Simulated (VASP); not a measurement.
# ZnAg in VASP: notebook, part 2 of 2

VASP 6.6.1.

### Step 3. Electric field gradients, r2SCAN (z stretched by -3 % at fixed volume)

File POSCAR:

```
ZnAg
1.0
    3.1905587766      0.0000000000      0.0000000000
    0.0000000000      3.1905587766      0.0000000000
    0.0000000000      0.0000000000      3.0480658909
Zn Ag
1 1
Direct
    0.5000000000      0.5000000000      0.5000000000
    0.0000000000      0.0000000000      0.0000000000
```

File INCAR.step1:

```
SYSTEM = ZnAg
ALGO = Normal
EDIFF = 1E-4
ENCUT = 520
GGA = PE
ISMEAR = -1
LASPH = .TRUE.
LCHARG = .FALSE.
LREAL = .FALSE.
LWAVE = .TRUE.
NBANDS = 18
NELM = 100
PREC = Accurate
SIGMA = 0.05
```

File INCAR.step2:

```
SYSTEM = ZnAg
ALGO = Normal
EDIFF = 1E-8
ENCUT = 520
ISIF = 2
ISMEAR = -1
ISTART = 1
LASPH = .TRUE.
LCHARG = .FALSE.
LEFG = .TRUE.
LMIXTAU = .TRUE.
LREAL = .FALSE.
LWAVE = .FALSE.
METAGGA = R2SCAN
NBANDS = 18
NELM = 100
PREC = Accurate
SIGMA = 0.05
```

File KPOINTS:

```
k-points
0
G
  12 12 12
  0 0 0
```

Potentials or basis: VASP PAW PBE potentials, release 64 (Zn, Ag).

Started as:

```sh
$ cat potpaw_PBE.64/Zn/POTCAR potpaw_PBE.64/Ag/POTCAR > POTCAR
$ cp INCAR.step1 INCAR
$ mpirun -np 1 vasp_std > vasp.out
$ cp INCAR.step2 INCAR
$ mpirun -np 1 vasp_std > vasp.out
```

OUTCAR:

```text
SYSTEM = ZnAg
   EDIFF = 1E-8
   ENCUT = 520
   ISIF = 2
   ISMEAR = -1
   ISTART = 1
   LASPH = .TRUE.
   LREAL = .FALSE.
   METAGGA = R2SCAN
   NELM = 100
   PREC = Accurate

 ion  position               nearest neighbor table
   1  0.500  0.500  0.500-   2 2.72   2 2.72   2 2.72   2 2.72   2 2.72   2 2.72   2 2.72   2 2.72

   2  0.000  0.000  0.000-   1 2.72   1 2.72   1 2.72   1 2.72   1 2.72   1 2.72   1 2.72   1 2.72

  LATTYP: Found a simple tetragonal cell.
 ALAT       =     3.1905587766
 C/A-ratio  =     0.9553392068

  Lattice vectors:

 A1 = (   3.1905587766,   0.0000000000,   0.0000000000)
 A2 = (   0.0000000000,   3.1905587766,   0.0000000000)
 A3 = (   0.0000000000,   0.0000000000,   3.0480658909)

Analysis of symmetry for initial positions (statically):
=====================================================================
 Subroutine PRICEL returns:
 Original cell was already a primitive cell.

 Routine SETGRP: Setting up the symmetry group for a
 simple tetragonal supercell.

 Subroutine GETGRP returns: Found 16 space group operations
 (whereof 16 operations were pure point group operations)
 out of a pool of 16 trial point group operations.

The static configuration has the point symmetry D_4h.

Analysis of symmetry for dynamics (positions and initial velocities):
=====================================================================
 Subroutine PRICEL returns:
 Original cell was already a primitive cell.

 Routine SETGRP: Setting up the symmetry group for a
 simple tetragonal supercell.

[... 157 lines left out ...]
 Fermi energy:         6.3961255021

 k-point     1 :       0.0000    0.0000    0.0000
  band No.  band energies     occupation
      1      -3.5087      2.00000
      2      -1.9372      2.00000
      3      -1.9365      2.00000
      4      -1.3436      2.00000
      5      -1.2685      2.00000
      6      -1.2685      2.00000
[... 481 lines left out ...]
      5      -1.1597      2.00000
      6      -0.2622      2.00000
[... 10 lines left out ...]
     17      21.7009      0.00000
     18      22.1924      0.00000

 [... further k-points ...]

------------------------ aborting loop because EDIFF is reached ----------------------------------------

  FORCE on cell =-STRESS in cart. coord.  units (eV):
  Direction    XX          YY          ZZ          XY          YZ          ZX
  --------------------------------------------------------------------------------------
  -------------------------------------------------------------------------------------
  Total        0.0253539      0.0253539      0.1184574      0.0000000     -0.0000000      0.0000000
  in kB        1.3091752      1.3091752      6.1166696      0.0000000     -0.0000000      0.0000000
  external PRESSURE =       2.9116734 kB  Pullay stress =       0.0000000 kB

 VOLUME and BASIS-vectors are now :
 -----------------------------------------------------------------------------
  energy-cutoff  :      520.00
  volume of cell :       31.03
      direct lattice vectors                 reciprocal lattice vectors
     3.190558777  0.000000000  0.000000000     0.313424723  0.000000000  0.000000000
     0.000000000  3.190558777  0.000000000     0.000000000  0.313424723  0.000000000
     0.000000000  0.000000000  3.048065891     0.000000000  0.000000000  0.328076897

 POSITION                                       TOTAL-FORCE (eV/Angst)
 -----------------------------------------------------------------------------------
      1.59528      1.59528      1.52403         0.000000      0.000000      0.000000
      0.00000      0.00000      0.00000         0.000000      0.000000      0.000000
 -----------------------------------------------------------------------------------
    total drift:                                0.000000      0.000000     -0.000000

  FREE ENERGIE OF THE ION-ELECTRON SYSTEM (eV)
  ---------------------------------------------------
  free  energy   TOTEN  =       -30.3183392139 eV

  energy  without entropy=      -30.3132263328  energy(sigma->0) =      -30.31578277

 Electric field gradients (V/A^2)
---------------------------------------------------------------------
 ion       V_xx      V_yy      V_zz      V_xy      V_xz      V_yz
---------------------------------------------------------------------
   1       0.325     0.325    -0.650     0.000    -0.000     0.000
   2       4.939     4.939    -9.877    -0.000    -0.000     0.000
---------------------------------------------------------------------

 Electric field gradients after diagonalization (V/A^2)
 (convention: |V_zz| > |V_xx| > |V_yy|)
----------------------------------------------------------------------
 ion       V_xx      V_yy      V_zz     asymmetry (V_yy - V_xx)/ V_zz
----------------------------------------------------------------------
   1       0.325     0.325    -0.650       0.000
   2       4.939     4.939    -9.877       0.000
----------------------------------------------------------------------

           NMR quadrupolar parameters

 Cq : quadrupolar parameter    Cq=e*Q*V_zz/h
 eta: asymmetry parameters     (V_yy - V_xx)/ V_zz
 Q  : nuclear electric quadrupole moment in mb (millibarn)
----------------------------------------------------------------------
 ion       Cq(MHz)       eta       Q (mb)
----------------------------------------------------------------------
   1      -0.002       0.000       1.000
   2      -0.024       0.000       1.000
----------------------------------------------------------------------
```

OUTCAR.step1:

```text
SYSTEM = ZnAg
   EDIFF = 1E-4
   ENCUT = 520
   GGA = PE
   ISMEAR = -1
   LASPH = .TRUE.
   LREAL = .FALSE.
[... 726 lines left out ...]
      1.59528      1.59528      1.52403         0.000000      0.000000      0.000000
      0.00000      0.00000      0.00000         0.000000      0.000000      0.000000
 -----------------------------------------------------------------------------------
    total drift:                                0.000000      0.000000     -0.000000

  FREE ENERGIE OF THE ION-ELECTRON SYSTEM (eV)
  ---------------------------------------------------
  free  energy   TOTEN  =        -3.8996389759 eV

  energy  without entropy=       -3.8943374094  energy(sigma->0) =       -3.89698819
```

Run time: 3.7 min. Hardware: 1 thread of Intel Xeon Platinum 8375C at 2.90GHz (Ice Lake), shared host; peak memory 0.23 GiB.

Results:

```yaml
Free_energy: -30.3183 eV
Pressure: 0.3 GPa
Band_gap_on_the_k_mesh: zero (an odd number of electrons rules out a gap without spin polarisation)
Largest_electric_field_gradient_by_atom: Zn -0.7; Ag -9.9 V/Å²
```

Electric field gradients, principal values (V/Å²):
```tsv
atom	least	middle	greatest (by size)
1 Zn	0.325	0.325	-0.650
2 Ag	4.939	4.939	-9.877
```

Caveat: without QUAD_EFG the Cq values of the log hold for a quadrupole moment of 1 mb, not for the nuclei; the PAW data sets were made with another functional, which shifts forces and pressure a little.
